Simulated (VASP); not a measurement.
# ZrOs (Cmmm) in VASP: further runs

Runs on ZrOs. Level: PBEsol. Tasks: single point.

Everything below comes from runs of VASP 6.6.1. Logs are shortened: lines on timing, memory, paths and dates and some standing lists are left out, and cuts for length are marked.

### Step 1. The cell of the first run

It takes space group Cmmm (No. 65, orthorhombic). Conventional cell: a = 4.545 Å, b = 4.684 Å, c = 3.263 Å, α = 90.00°, β = 90.00°, γ = 90.00°. Zr (site symmetry mmm) has 8 Os at 2.80 to 2.85 Å and 6 Zr at 3.26 Å within 3.7 Å. Within 3.7 Å of Os (site symmetry mmm) lie 8 Zr at 2.80 to 2.85 Å and 6 Os at 3.26 Å.

### Step 2. Single point, PBEsol (strain +0.0300 x Voigt [0, 0, 0, 0, 1, 0])

INCAR reads:

```
SYSTEM = ZrOs
ALGO = Fast
EDIFF = 1E-6
ENCUT = 520
GGA = PS
ISIF = 2
ISMEAR = 0
LASPH = .TRUE.
LCHARG = .FALSE.
LREAL = .FALSE.
LWAVE = .FALSE.
NBANDS = 17
NELM = 80
PREC = Accurate
SIGMA = 0.15
```

KPOINTS reads:

```
k-points
0
G
  14 14 14
  0 0 0
```

POSCAR reads:

```
ZrOs
1.0
    3.2630000000      0.0000000000      0.0489450000
    0.0000000000      3.2630000000      0.0000000000
    0.0489450000      0.0000000000      3.2630000000
Zr Os
1 1
Direct
    0.5000000000      0.5000000000      0.5000000000
    0.0000000000      0.0000000000      0.0000000000
```

Potentials or basis: VASP PAW PBE potentials, release 64 (Zr_sv, Os).

Launch:

```sh
$ cat potpaw_PBE.64/Zr_sv/POTCAR potpaw_PBE.64/Os/POTCAR > POTCAR
$ mpirun -np 1 vasp_std > vasp.out
```

OUTCAR:

```text
SYSTEM = ZrOs
   EDIFF = 1E-6
   ENCUT = 520
   GGA = PS
   ISIF = 2
   ISMEAR = 0
   LASPH = .TRUE.
   LREAL = .FALSE.
   NELM = 80
   PREC = Accurate

 ion  position               nearest neighbor table
   1  0.500  0.500  0.500-   2 2.80   2 2.80   2 2.80   2 2.80   2 2.85   2 2.85   2 2.85   2 2.85

   2  0.000  0.000  0.000-   1 2.80   1 2.80   1 2.80   1 2.80   1 2.85   1 2.85   1 2.85   1 2.85

  LATTYP: Found a base centered orthorhombic cell.
 ALAT       =     4.5453601712
 B/A-ratio  =     1.0304568528
 C/A-ratio  =     0.7178749048

  Lattice vectors:

 A1 = (  -3.2630000000,   0.0000000000,  -0.0489450000)
 A2 = (   0.0489450000,   0.0000000000,   3.2630000000)
 A3 = (   0.0000000000,   3.2630000000,   0.0000000000)

Analysis of symmetry for initial positions (statically):
=====================================================================
 Subroutine PRICEL returns:
 Original cell was already a primitive cell.

 Routine SETGRP: Setting up the symmetry group for a
 base centered orthorhombic supercell.

 Subroutine GETGRP returns: Found  8 space group operations
 (whereof  8 operations were pure point group operations)
 out of a pool of  8 trial point group operations.

The static configuration has the point symmetry D_2h.

Analysis of symmetry for dynamics (positions and initial velocities):
=====================================================================
 Subroutine PRICEL returns:
 Original cell was already a primitive cell.

 Routine SETGRP: Setting up the symmetry group for a
 base centered orthorhombic supercell.

 Subroutine GETGRP returns: Found  8 space group operations
 (whereof  8 operations were pure point group operations)
 out of a pool of  8 trial point group operations.

The dynamic configuration has the point symmetry D_2h.

 Subroutine INISYM returns: Found  8 space group operations
 (whereof  8 operations are pure point group operations),
 and found     1 'primitive' translations

----------------------------------------------------------------------------------------

                                     Primitive cell

  volume of cell :      34.7339

  direct lattice vectors                    reciprocal lattice vectors
     3.263000000  0.000000000  0.048945000     0.306535412  0.000000000 -0.004598031
     0.000000000  3.263000000  0.000000000     0.000000000  0.306466442  0.000000000
     0.048945000  0.000000000  3.263000000    -0.004598031  0.000000000  0.306535412

  length of vectors
     3.263367067  3.263000000  3.263367067     0.306569896  0.306466442  0.306569896

  position of ions in fractional coordinates (direct lattice)
     0.500000000  0.500000000  0.500000000
     0.000000000  0.000000000  0.000000000

  ion indices of the primitive-cell ions
   primitive index   ion index
                 1           1
                 2           2

----------------------------------------------------------------------------------------

 KPOINTS: k-points

Automatic generation of k-mesh.
 Grid dimensions read from file:
 generate k-points for:   14   14   14

 Generating k-lattice:

  Cartesian coordinates                     Fractional coordinates (reciprocal lattice)
     0.021895387  0.000000000 -0.000328431     0.071428571  0.000000000  0.000000000
     0.000000000  0.021890460  0.000000000     0.000000000  0.071428571  0.000000000
    -0.000328431  0.000000000  0.021895387     0.000000000  0.000000000  0.071428571

  Length of vectors
     0.021897850  0.021890460  0.021897850

  Shift w.r.t. Gamma in fractional coordinates (k-lattice)
     0.000000000  0.000000000  0.000000000

 Subroutine IBZKPT returns following result:
 ===========================================

 Found    456 irreducible k-points:

 Following reciprocal coordinates:
            Coordinates               Weight
  0.000000  0.000000  0.000000      1.000000
  0.071429  0.000000  0.000000      4.000000
  0.142857  0.000000  0.000000      4.000000
  0.214286  0.000000  0.000000      4.000000
  0.285714  0.000000  0.000000      4.000000
  0.357143  0.000000  0.000000      4.000000
[... 16 lines left out ...]
  0.428571  0.142857  0.000000      8.000000
  0.500000  0.142857  0.000000      4.000000
 [... further k-points ...]
   k-points           NKPTS =    456   k-points in BZ     NKDIM =    456   number of bands    NBANDS=     17
   number of dos      NEDOS =    301   number of ions     NIONS =      2
   total plane-waves  NPLWV =  13824
   dimension x,y,z NGX =    24 NGY =   24 NGZ =   24
   dimension x,y,z NGXF=    48 NGYF=   48 NGZF=   48
   ions per type =               1   1
   NGX,Y,Z   is equivalent  to a cutoff of  12.23, 12.23, 12.23 a.u.
   NGXF,Y,Z  is equivalent  to a cutoff of  24.45, 24.46, 24.45 a.u.
 SYSTEM =  ZrOs
   PREC   = accura    normal or accurate (medium, high low for compatibility)
   ISTART =      0    job   : 0-new  1-cont  2-samecut
   ICHARG =      2    charge: 1-file 2-atom 10-const
   ISPIN  =      1    spin polarized calculation?
   LNONCOLLINEAR =      F non collinear calculations
   LSORBIT =      F    spin-orbit coupling
   LASPH  =      T    aspherical Exc in radial PAW
   ENCUT  =  520.0 eV  38.22 Ry    6.18 a.u.   6.07  6.07  6.07*2*pi/ulx,y,z
   NELM   =     80;   NELMIN=  2; NELMDL= -5     # of ELM steps
   EDIFF  = 0.1E-05   stopping-criterion for ELM
   LREAL  =      F    real-space projection
   EDIFFG = 0.1E-04   stopping-criterion for IOM
   NSW    =      0    number of steps for IOM
   IBRION =     -1    ionic relax: 0-MD 1-quasi-New 2-CG
   NFREE  =      0    steps in history (QN), initial steepest desc. (CG)
   ISIF   =      2    stress and relaxation
   ISYM   =      2    0-nonsym 1-usesym 2-fastsym
   POTIM  = 0.5000    time-step for ionic-motion
   TEBEG  =    0.0;   TEEND  =   0.0 temperature during run
   PSTRESS=    0.0 pullay stress
   NELECT =      20.0000    total number of electrons
   NUPDOWN=      -1.0000    fix difference up-down
   EMIN   =  10.00;   EMAX   =-10.00  energy-range for DOS
   EFERMI =   0.00;   METHOD = LEGACY
   ISMEAR =     0;   SIGMA  =   0.15  broadening in eV -4-tet -1-fermi 0-gaus
   EFERMI_NEDOS =   21; number of points for ismear=-14 and -15
   IALGO  =     68    algorithm
   IMIX   =      4    mixing-type and parameters
     AMIX     =   0.40;   BMIX     =  1.00
     AMIX_MAG =   1.60;   BMIX_MAG =  1.00
  volume/ion in A,a.u.               =      17.37       117.20
  Fermi-wavevector in a.u.,A,eV,Ry     =   1.361968  2.573747 25.238231  1.854958
  Thomas-Fermi vector in A             =   2.488499
   LORBIT       =      0    0 simple, 1 ext, 2 COOP (PROOUT), +10 PAW based schemes
   GGA     = PS    functional components
   LHFCALC =     F    Hartree Fock is set to
   AEXX    =    0.0000 exact exchange contribution
   IVDW    =     0    specifies the selected vdW correction
   LEPSILON=     F    determine dielectric tensor
   LRPA    =     F    only Hartree local field effects (RPA)
 non-spin polarized calculation
 RMM-DIIS sequential band-by-band and
 Gauss-broadening in eV      SIGMA  =   0.15
  energy-cutoff  :      520.00
  volume of cell :       34.73
 maximum number of plane-waves:       958
   NGX = 13   NGY = 13   NGZ = 13

 number of electron      20.0000000 magnetization

 Free energy of the ion-electron system (eV)
  ---------------------------------------------------
  ext. energy  EPLUGINS =         0.00000000
  ---------------------------------------------------
  free energy    TOTEN  =       -22.40908404 eV

  energy without entropy =      -22.40554004  energy(sigma->0) =      -22.40731204

 E-fermi :   9.6575     XC(G=0): -12.7643

 val. band max:        9.6526441454   @ k =   0.1429   0.5000   0.0000
 cond. band min:       9.6597152945   @ k =  -0.4286   0.0000   0.1429
 fundamental gap:      0.0070711491
 Fermi energy:         9.6575036493

 k-point     1 :       0.0000    0.0000    0.0000
  band No.  band energies     occupation
      1     -38.9571      2.00000
      2     -16.8557      2.00000
      3     -16.8453      2.00000
      4     -16.8345      2.00000
      5       1.6917      2.00000
      6       4.4842      2.00000
[... 9 lines left out ...]
     16      17.6136      0.00000
     17      17.7768      0.00000

 k-point     2 :       0.0714    0.0000    0.0000
  band No.  band energies     occupation
      1     -38.9548      2.00000
      2     -16.8760      2.00000
      3     -16.8443      2.00000
      4     -16.8407      2.00000
      5       1.8044      2.00000
      6       4.5386      2.00000
[... 9 lines left out ...]
     16      17.4055      0.00000
     17      18.3724      0.00000

 k-point     3 :       0.1429    0.0000    0.0000
  band No.  band energies     occupation
      1     -38.9483      2.00000
      2     -16.9493      2.00000
      3     -16.8416      2.00000
      4     -16.8405      2.00000
      5       2.1334      2.00000
      6       4.6941      2.00000
[... 9 lines left out ...]
     16      16.5637      0.00000
     17      19.6201      0.00000

 k-point     4 :       0.2143    0.0000    0.0000
  band No.  band energies     occupation
      1     -38.9390      2.00000
      2     -17.0565      2.00000
      3     -16.8378      2.00000
      4     -16.8373      2.00000
      5       2.6525      2.00000
      6       4.9458      2.00000
[... 9 lines left out ...]
     16      15.6208      0.00000
     17      21.0972      0.00000
[... 343 lines left out ...]
      1     -38.9122      2.00000
      2     -17.2585      2.00000
      3     -16.9160      2.00000
      4     -16.8200      2.00000
      5       4.1714      2.00000
      6       5.6701      2.00000
[... 9 lines left out ...]
     16      15.3689      0.00000
     17      21.9830      0.00000

 k-point    23 :       0.4286    0.1429    0.0000
  band No.  band energies     occupation
      1     -38.9060      2.00000
      2     -17.3261      2.00000
      3     -16.9110      2.00000
      4     -16.8164      2.00000
      5       4.6934      2.00000
      6       5.8462      2.00000
[... 9 lines left out ...]
     16      15.3224      0.00000
     17      22.5237      0.00000

 k-point    24 :       0.5000    0.1429    0.0000
  band No.  band energies     occupation
      1     -38.9038      2.00000
      2     -17.3501      2.00000
      3     -16.9092      2.00000
      4     -16.8151      2.00000
      5       4.9270      2.00000
      6       5.8784      2.00000
[... 9 lines left out ...]
     16      15.3776      0.00000
     17      22.6154      0.00000

 [... further k-points ...]
[... 5 lines left out ...]
  --------------------------------------------------------------------------------------
  -------------------------------------------------------------------------------------
  Total       -0.6517455     -0.6325755     -0.6517455      0.0000000      0.0000000     -0.5989500
  in kB      -30.0631955    -29.1789372    -30.0631955      0.0000000      0.0000000    -27.6278869
  external PRESSURE =     -29.7684427 kB  Pullay stress =       0.0000000 kB

 VOLUME and BASIS-vectors are now :
 -----------------------------------------------------------------------------
  energy-cutoff  :      520.00
  volume of cell :       34.73
      direct lattice vectors                 reciprocal lattice vectors
     3.263000000  0.000000000  0.048945000     0.306535412  0.000000000 -0.004598031
     0.000000000  3.263000000  0.000000000     0.000000000  0.306466442  0.000000000
     0.048945000  0.000000000  3.263000000    -0.004598031  0.000000000  0.306535412

 POSITION                                       TOTAL-FORCE (eV/Angst)
 -----------------------------------------------------------------------------------
      1.65597      1.63150      1.65597        -0.000000      0.000000      0.000000
      0.00000      0.00000      0.00000         0.000000      0.000000      0.000000
 -----------------------------------------------------------------------------------
    total drift:                                0.000000     -0.000000     -0.000000

  FREE ENERGIE OF THE ION-ELECTRON SYSTEM (eV)
  ---------------------------------------------------
  free  energy   TOTEN  =       -22.4090840448 eV

  energy  without entropy=      -22.4055400361  energy(sigma->0) =      -22.40731204
```

It took 8.4 min on 1 thread of Oxide Virtual Turin-like, shared host; peak memory 0.35 GiB.

What came out:

```yaml
Free_energy: -22.4091 eV
Pressure: -3.0 GPa
Band_gap_on_the_k_mesh: zero (bands 10 and 11 overlap by 1.35 eV)
```

Stress tensor (GPa, compression positive):
```
-3.01  0.00 -2.76
 0.00 -2.92  0.00
-2.76  0.00 -3.01
```

Levels at points of the mesh, in eV from the Fermi level:
| k point | band 6 | band 7 | band 8 | band 9 | band 10 | band 11 | band 12 | band 13 | band 14 | band 15 |
| --- | --- | --- | --- | --- | --- | --- | --- | --- | --- | --- |
| (0.00, 0.00, 0.00) | -5.17 | -5.16 | -1.74 | -1.57 | -1.37 | 2.17 | 2.19 | 5.02 | 5.23 | 5.48 |
| (0.50, 0.00, 0.00) | -3.51 | -3.48 | -1.64 | -1.63 | -1.10 | -0.66 | 1.01 | 1.02 | 1.05 | 3.43 |
| (0.00, 0.50, 0.00) | -3.51 | -3.47 | -1.65 | -1.61 | -1.09 | -0.66 | 0.98 | 1.05 | 1.05 | 3.42 |
| (0.50, 0.50, 0.00) | -4.95 | -3.29 | -3.28 | 0.53 | 0.61 | 1.24 | 1.24 | 2.84 | 5.12 | 5.63 |
| (0.50, 0.00, 0.50) | -4.95 | -3.35 | -3.22 | 0.51 | 0.60 | 1.02 | 1.47 | 2.86 | 5.12 | 5.48 |
| (0.50, 0.50, 0.50) | -2.85 | -2.77 | -2.22 | -2.12 | -2.02 | 0.62 | 0.62 | 3.90 | 5.29 | 5.30 |

Caveat: the cell differs from its parent crystal (strain +0.0300 x Voigt [0, 0, 0, 0, 1, 0]); the PAW data sets were made with another functional, which shifts forces and pressure a little; spin-orbit coupling is left out, which moves the levels of the heavy elements.

[end of part 1 of 3]

The gap in the log of VASP goes by the Fermi energy; the results here count the filled bands.